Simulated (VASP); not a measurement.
# ScIr2 (Fd-3m) in VASP: further runs

Runs on ScIr2. Level: PBEsol. Tasks: single point.

All numbers are computed with VASP 6.6.1; they aren't measurements. Logs are shortened: lines on timing, memory, paths and dates and some standing lists are left out, and cuts for length are marked.

## Step 1: The cell of the first run

The structure is cubic, space group Fd-3m (No. 227). The conventional cell has a = 7.094 Å, b = 7.094 Å, c = 7.094 Å, α = 90.00°, β = 90.00°, γ = 90.00°. Within 3.9 Å of Sc (site symmetry -43m) lie 12 Ir at 2.94 Å and 4 Sc at 3.07 Å. Ir (site symmetry -3m) has 6 Ir at 2.51 Å and 6 Sc at 2.94 Å within 3.3 Å.

## Step 2: Single point, PBEsol

INCAR

```
PREC = Accurate
ENCUT = 520
EDIFF = 1E-7
ISMEAR = 1
SIGMA = 0.05
LREAL = False
LASPH = True
NELM = 60
ALGO = Normal
ISIF = 2
LWAVE = False
LCHARG = False
GGA = PS
NBANDS = 38
```

KPOINTS

```
regular mesh
0
Gamma
  6 6 6
```

POSCAR

```
ScIr2
1.0
    0.0000000000      3.5472079990      3.5472079990
    3.5472079990      0.0000000000      3.5472079990
    3.5472079990      3.5472079990      0.0000000000
Sc Ir
2 4
Direct
    0.0000000000      0.0000000000      0.0000000000
    0.2500000000      0.2500000000      0.2500000000
    0.6250000000      0.6250000000      0.6250000000
    0.1250000000      0.6250000000      0.6250000000
    0.6250000000      0.6250000000      0.1250000000
    0.6250000000      0.1250000000      0.6250000000
```

Potentials or basis: VASP PAW PBE potentials, release 64 (Sc_sv, Ir).

Run with:

```
cat potpaw_PBE.64/Sc_sv/POTCAR potpaw_PBE.64/Ir/POTCAR > POTCAR
mpirun -np 1 vasp_std > vasp.out
```

OUTCAR:

```text
PREC = Accurate
   ENCUT = 520
   EDIFF = 1E-7
   ISMEAR = 1
   LREAL = False
   LASPH = True
   NELM = 60
   ISIF = 2
   GGA = PS

 ion  position               nearest neighbor table
   1  0.000  0.000  0.000-   3 2.94   5 2.94   6 2.94   3 2.94   4 2.94   5 2.94   3 2.94   4 2.94
                             6 2.94   4 2.94   5 2.94   6 2.94   2 3.07   2 3.07   2 3.07   2 3.07
   2  0.250  0.250  0.250-   3 2.94   3 2.94   4 2.94   5 2.94   3 2.94   5 2.94   6 2.94   6 2.94
                             4 2.94   4 2.94   6 2.94   5 2.94   1 3.07   1 3.07   1 3.07   1 3.07
   3  0.625  0.625  0.625-   4 2.51   5 2.51   6 2.51   5 2.51   6 2.51   4 2.51   1 2.94   2 2.94
                             1 2.94   2 2.94   1 2.94   2 2.94
   4  0.125  0.625  0.625-   3 2.51   5 2.51   6 2.51   3 2.51   5 2.51   6 2.51   2 2.94   1 2.94
                             2 2.94   1 2.94   1 2.94   2 2.94
   5  0.625  0.625  0.125-   3 2.51   3 2.51   4 2.51   6 2.51   6 2.51   4 2.51   1 2.94   2 2.94
                             1 2.94   2 2.94   1 2.94   2 2.94
   6  0.625  0.125  0.625-   3 2.51   5 2.51   3 2.51   4 2.51   5 2.51   4 2.51   1 2.94   2 2.94
                             2 2.94   1 2.94   1 2.94   2 2.94

  LATTYP: Found a face centered cubic cell.
 ALAT       =     7.0944159980

  Lattice vectors:

 A1 = (   0.0000000000,   3.5472079990,   3.5472079990)
 A2 = (   3.5472079990,   0.0000000000,   3.5472079990)
 A3 = (   3.5472079990,   3.5472079990,   0.0000000000)

Analysis of symmetry for initial positions (statically):
=====================================================================
 Subroutine PRICEL returns:
 Original cell was already a primitive cell.

 Routine SETGRP: Setting up the symmetry group for a
 face centered cubic supercell.

 Subroutine GETGRP returns: Found 48 space group operations
 (whereof 24 operations were pure point group operations)
 out of a pool of 48 trial point group operations.

The static configuration has the point symmetry T_d .
 The point group associated with its full space group is O_h .

Analysis of symmetry for dynamics (positions and initial velocities):
=====================================================================
 Subroutine PRICEL returns:
 Original cell was already a primitive cell.

 Routine SETGRP: Setting up the symmetry group for a
 face centered cubic supercell.

 Subroutine GETGRP returns: Found 48 space group operations
 (whereof 24 operations were pure point group operations)
 out of a pool of 48 trial point group operations.

The dynamic configuration has the point symmetry T_d .
 The point group associated with its full space group is O_h .

 Subroutine INISYM returns: Found 48 space group operations
 (whereof 24 operations are pure point group operations),
 and found     1 'primitive' translations

----------------------------------------------------------------------------------------

                                     Primitive cell

  volume of cell :      89.2668

  direct lattice vectors                    reciprocal lattice vectors
     0.000000000  3.547207999  3.547207999    -0.140955929  0.140955929  0.140955929
     3.547207999  0.000000000  3.547207999     0.140955929 -0.140955929  0.140955929
     3.547207999  3.547207999  0.000000000     0.140955929  0.140955929 -0.140955929

  length of vectors
     5.016509661  5.016509661  5.016509661     0.244142831  0.244142831  0.244142831

  position of ions in fractional coordinates (direct lattice)
     0.000000000  0.000000000  0.000000000
     0.250000000  0.250000000  0.250000000
     0.625000000  0.625000000  0.625000000
     0.125000000  0.625000000  0.625000000
     0.625000000  0.625000000  0.125000000
     0.625000000  0.125000000  0.625000000

  ion indices of the primitive-cell ions
   primitive index   ion index
                 1           1
                 2           2
                 3           3
                 4           4
                 5           5
                 6           6

----------------------------------------------------------------------------------------

 KPOINTS: regular mesh

Automatic generation of k-mesh.
 Grid dimensions read from file:
 generate k-points for:    6    6    6

 Generating k-lattice:

  Cartesian coordinates                     Fractional coordinates (reciprocal lattice)
    -0.023492655  0.023492655  0.023492655     0.166666667  0.000000000  0.000000000
     0.023492655 -0.023492655  0.023492655     0.000000000  0.166666667  0.000000000
     0.023492655  0.023492655 -0.023492655     0.000000000  0.000000000  0.166666667

  Length of vectors
     0.040690472  0.040690472  0.040690472

  Shift w.r.t. Gamma in fractional coordinates (k-lattice)
     0.000000000  0.000000000  0.000000000

 Subroutine IBZKPT returns following result:
 ===========================================

 Found     16 irreducible k-points:

 Following reciprocal coordinates:
            Coordinates               Weight
  0.000000  0.000000  0.000000      1.000000
  0.166667  0.000000  0.000000      8.000000
  0.333333  0.000000  0.000000      8.000000
  0.500000  0.000000  0.000000      4.000000
  0.166667  0.166667  0.000000      6.000000
  0.333333  0.166667  0.000000     24.000000
[... 8 lines left out ...]
 -0.333333  0.333333  0.166667     24.000000
 -0.333333  0.500000  0.166667     12.000000
   k-points           NKPTS =     16   k-points in BZ     NKDIM =     16   number of bands    NBANDS=     38
   number of dos      NEDOS =    301   number of ions     NIONS =      6
   total plane-waves  NPLWV =  64000
   dimension x,y,z NGX =    40 NGY =   40 NGZ =   40
   dimension x,y,z NGXF=    80 NGYF=   80 NGZF=   80
   ions per type =               2   4
   NGX,Y,Z   is equivalent  to a cutoff of  13.26, 13.26, 13.26 a.u.
   NGXF,Y,Z  is equivalent  to a cutoff of  26.51, 26.51, 26.51 a.u.
 SYSTEM =  unknown system
   PREC   = accura    normal or accurate (medium, high low for compatibility)
   ISTART =      0    job   : 0-new  1-cont  2-samecut
   ICHARG =      2    charge: 1-file 2-atom 10-const
   ISPIN  =      1    spin polarized calculation?
   LNONCOLLINEAR =      F non collinear calculations
   LSORBIT =      F    spin-orbit coupling
   LASPH  =      T    aspherical Exc in radial PAW
   ENCUT  =  520.0 eV  38.22 Ry    6.18 a.u.   9.33  9.33  9.33*2*pi/ulx,y,z
   NELM   =     60;   NELMIN=  2; NELMDL= -5     # of ELM steps
   EDIFF  = 0.1E-06   stopping-criterion for ELM
   LREAL  =      F    real-space projection
   EDIFFG = 0.1E-05   stopping-criterion for IOM
   NSW    =      0    number of steps for IOM
   IBRION =     -1    ionic relax: 0-MD 1-quasi-New 2-CG
   NFREE  =      0    steps in history (QN), initial steepest desc. (CG)
   ISIF   =      2    stress and relaxation
   ISYM   =      2    0-nonsym 1-usesym 2-fastsym
   POTIM  = 0.5000    time-step for ionic-motion
   TEBEG  =    0.0;   TEEND  =   0.0 temperature during run
   PSTRESS=    0.0 pullay stress
   NELECT =      58.0000    total number of electrons
   NUPDOWN=      -1.0000    fix difference up-down
   EMIN   =  10.00;   EMAX   =-10.00  energy-range for DOS
   EFERMI =   0.00;   METHOD = LEGACY
   ISMEAR =     1;   SIGMA  =   0.05  broadening in eV -4-tet -1-fermi 0-gaus
   EFERMI_NEDOS =   21; number of points for ismear=-14 and -15
   IALGO  =     38    algorithm
   IMIX   =      4    mixing-type and parameters
     AMIX     =   0.40;   BMIX     =  1.00
     AMIX_MAG =   1.60;   BMIX_MAG =  1.00
  volume/ion in A,a.u.               =      14.88       100.40
  Fermi-wavevector in a.u.,A,eV,Ry     =   1.417928  2.679495 27.354782  2.010520
  Thomas-Fermi vector in A             =   2.539107
   LORBIT       =      0    0 simple, 1 ext, 2 COOP (PROOUT), +10 PAW based schemes
   GGA     = PS    functional components
   LHFCALC =     F    Hartree Fock is set to
   AEXX    =    0.0000 exact exchange contribution
   IVDW    =     0    specifies the selected vdW correction
   LEPSILON=     F    determine dielectric tensor
   LRPA    =     F    only Hartree local field effects (RPA)
 non-spin polarized calculation
 Methfessel and Paxton  Order N= 1 SIGMA  =   0.05
  energy-cutoff  :      520.00
  volume of cell :       89.27
 maximum number of plane-waves:      2450
 NGX is ok and might be reduce to    40
   NGX = 19   NGY = 19   NGZ = 19

 number of electron      58.0000002 magnetization

 Free energy of the ion-electron system (eV)
  ---------------------------------------------------
  ext. energy  EPLUGINS =         0.00000000
  ---------------------------------------------------
  free energy    TOTEN  =       -56.07572462 eV

  energy without entropy =      -56.07357940  energy(sigma->0) =      -56.07500954

 E-fermi :   8.8213     XC(G=0): -13.1905

 val. band max:        8.8032609872   @ k =  -0.3333   0.5000   0.1667
 cond. band min:       8.8244663825   @ k =  -0.1667   0.1667   0.0000
 fundamental gap:      0.0212053953
 Fermi energy:         8.8213329914

 k-point     1 :       0.0000    0.0000    0.0000
  band No.  band energies     occupation
      1     -40.2786      2.00000
      2     -40.1904      2.00000
      3     -19.1192      2.00000
      4     -19.1192      2.00000
      5     -19.1192      2.00000
      6     -18.9072      2.00000
[... 30 lines left out ...]
     37      11.9574      0.00000
     38      11.9574      0.00000

 k-point     2 :       0.1667    0.0000    0.0000
  band No.  band energies     occupation
      1     -40.2740      2.00000
      2     -40.1948      2.00000
      3     -19.1230      2.00000
      4     -19.1230      2.00000
      5     -19.1148      2.00000
      6     -18.9146      2.00000
[... 30 lines left out ...]
     37      11.9571      0.00000
     38      11.9576      0.00000
[... 531 lines left out ...]
     37      11.7185      0.00000
     38      12.0223      0.00000

 k-point    16 :      -0.3333    0.5000    0.1667
  band No.  band energies     occupation
      1     -40.2339      2.00000
      2     -40.2339      2.00000
      3     -19.1613      2.00000
      4     -19.1613      2.00000
      5     -19.0140      2.00000
      6     -19.0140      2.00000
[... 30 lines left out ...]
     37      12.1177      0.00000
     38      12.1252      0.00000

------------------------ aborting loop because EDIFF is reached ----------------------------------------

  FORCE on cell =-STRESS in cart. coord.  units (eV):
  Direction    XX          YY          ZZ          XY          YZ          ZX
  --------------------------------------------------------------------------------------
  -------------------------------------------------------------------------------------
  Total       16.3895422     16.3895422     16.3895422      0.0000000     -0.0000000      0.0000000
  in kB      294.1625920    294.1625920    294.1625920      0.0000000     -0.0000000      0.0000000
  external PRESSURE =     294.1625920 kB  Pullay stress =       0.0000000 kB

 VOLUME and BASIS-vectors are now :
 -----------------------------------------------------------------------------
  energy-cutoff  :      520.00
  volume of cell :       89.27
      direct lattice vectors                 reciprocal lattice vectors
     0.000000000  3.547207999  3.547207999    -0.140955929  0.140955929  0.140955929
     3.547207999  0.000000000  3.547207999     0.140955929 -0.140955929  0.140955929
     3.547207999  3.547207999  0.000000000     0.140955929  0.140955929 -0.140955929

 POSITION                                       TOTAL-FORCE (eV/Angst)
 -----------------------------------------------------------------------------------
      0.00000      0.00000      0.00000        -0.000000      0.000000     -0.000000
      1.77360      1.77360      1.77360         0.000000     -0.000000      0.000000
      4.43401      4.43401      4.43401         0.000000     -0.000000     -0.000000
      4.43401      2.66041      2.66041         0.000000     -0.000000     -0.000000
      2.66041      2.66041      4.43401         0.000000     -0.000000      0.000000
      2.66041      4.43401      2.66041         0.000000     -0.000000      0.000000
 -----------------------------------------------------------------------------------
    total drift:                                0.000000      0.000000      0.000000

  FREE ENERGIE OF THE ION-ELECTRON SYSTEM (eV)
  ---------------------------------------------------
  free  energy   TOTEN  =       -56.0757246189 eV

  energy  without entropy=      -56.0735793961  energy(sigma->0) =      -56.07500954
```

It took 92 s on 1 thread of Intel Xeon Platinum 8275CL at 3.00GHz (Skylake/Cascade Lake), shared host; peak memory 0.26 GiB.

Results:

```yaml
Free_energy: -56.0757 eV
Pressure: 29.4 GPa
Band_gap_on_the_k_mesh: zero (bands 29 and 30 overlap by 0.69 eV)
```

Caveat: the cell stands under pressure; the PAW data sets were made with another functional, which shifts forces and pressure a little; spin-orbit coupling is left out, which moves the levels of the heavy elements.

## Step 3: Single point, PBEsol

This run uses another cell than the first one, of 15.29 Å³/atom.

INCAR

```
PREC = Accurate
ENCUT = 520
EDIFF = 1E-7
ISMEAR = 1
SIGMA = 0.05
LREAL = F
LASPH = T
NELM = 80
ALGO = Normal
ISIF = 2
LWAVE = F
LCHARG = F
GGA = PS
NBANDS = 38
```

KPOINTS is that of step 2.

POSCAR: that of step 2 with these lines changed.

```diff
@@ -2,5 +2,5 @@
 1.0
-    0.0000000000      3.5472079990      3.5472079990
-    3.5472079990      0.0000000000      3.5472079990
-    3.5472079990      3.5472079990      0.0000000000
+    0.0000000000      3.5797530096      3.5797530096
+    3.5797530096      0.0000000000      3.5797530096
+    3.5797530096      3.5797530096      0.0000000000
 Sc Ir
```

Potentials or basis: VASP PAW PBE potentials, release 64 (Sc_sv, Ir).

Run with:

```
cat potpaw_PBE.64/Sc_sv/POTCAR potpaw_PBE.64/Ir/POTCAR > POTCAR
mpirun -np 1 vasp_std > vasp.out
```

Run time: 90 s. Hardware: 1 thread of Intel Xeon Platinum 8275CL at 3.00GHz (Skylake/Cascade Lake), shared host; peak memory 0.26 GiB.

Results (log left out):

```yaml
Free_energy: -56.4570 eV
Pressure: 19.9 GPa
Band_gap_on_the_k_mesh: zero (bands 29 and 30 overlap by 0.66 eV)
```

Levels at points of the mesh, in eV from the Fermi level:
| k point | band 27 | band 28 | band 29 | band 30 | band 31 | band 32 |
| --- | --- | --- | --- | --- | --- | --- |
| (0.00, 0.00, 0.00) | -0.61 | -0.61 | -0.33 | -0.33 | -0.33 | 1.47 |
| (0.50, 0.00, 0.00) | -0.77 | -0.25 | -0.25 | 0.89 | 0.89 | 1.10 |
| (0.50, 0.50, 0.00) | -0.71 | -0.71 | -0.56 | -0.56 | 0.50 | 0.50 |

Caveat: the cell stands under pressure; the PAW data sets were made with another functional, which shifts forces and pressure a little; spin-orbit coupling is left out, which moves the levels of the heavy elements.

## Step 4: Single point, PBEsol

This run uses another cell than the first one, of 15.70 Å³/atom.

INCAR is that of step 3.

KPOINTS is that of step 3.

POSCAR: that of step 3 with these lines changed.

```diff
@@ -2,5 +2,5 @@
 1.0
-    0.0000000000      3.5797530096      3.5797530096
-    3.5797530096      0.0000000000      3.5797530096
-    3.5797530096      3.5797530096      0.0000000000
+    0.0000000000      3.6117167813      3.6117167813
+    3.6117167813      0.0000000000      3.6117167813
+    3.6117167813      3.6117167813      0.0000000000
 Sc Ir
```

Run with:

```
cat potpaw_PBE.64/Sc_sv/POTCAR potpaw_PBE.64/Ir/POTCAR > POTCAR
mpirun -np 1 vasp_std > vasp.out
```

It took 87 s on 1 thread of Intel Xeon Platinum 8275CL at 3.00GHz (Skylake/Cascade Lake), shared host; peak memory 0.26 GiB.

It converged, with:

| Item | Value |
| --- | --- |
| Free energy | -56.7010 eV |
| Pressure | 11.7 GPa |
| Band gap on the k mesh | zero (bands 29 and 30 overlap by 0.63 eV) |

Levels at points of the mesh, in eV from the Fermi level:
```csv
k point,band 25,band 26,band 27,band 28,band 29,band 30,band 31,band 32,band 33,band 34
"(0.00, 0.00, 0.00)",-0.62,-0.60,-0.60,-0.60,-0.32,-0.32,-0.32,1.39,2.19,2.19
"(0.50, 0.00, 0.00)",-0.85,-0.85,-0.74,-0.25,-0.25,0.89,0.89,1.08,1.08,1.12
"(0.50, 0.50, 0.00)",-2.82,-2.82,-0.69,-0.69,-0.54,-0.54,0.49,0.49,2.01,2.01
```

Caveat: the cell stands under pressure; the PAW data sets were made with another functional, which shifts forces and pressure a little; spin-orbit coupling is left out, which moves the levels of the heavy elements.

(Continued in part 2 of 2.)

The gap in the log of VASP goes by the Fermi energy; the results here count the filled bands.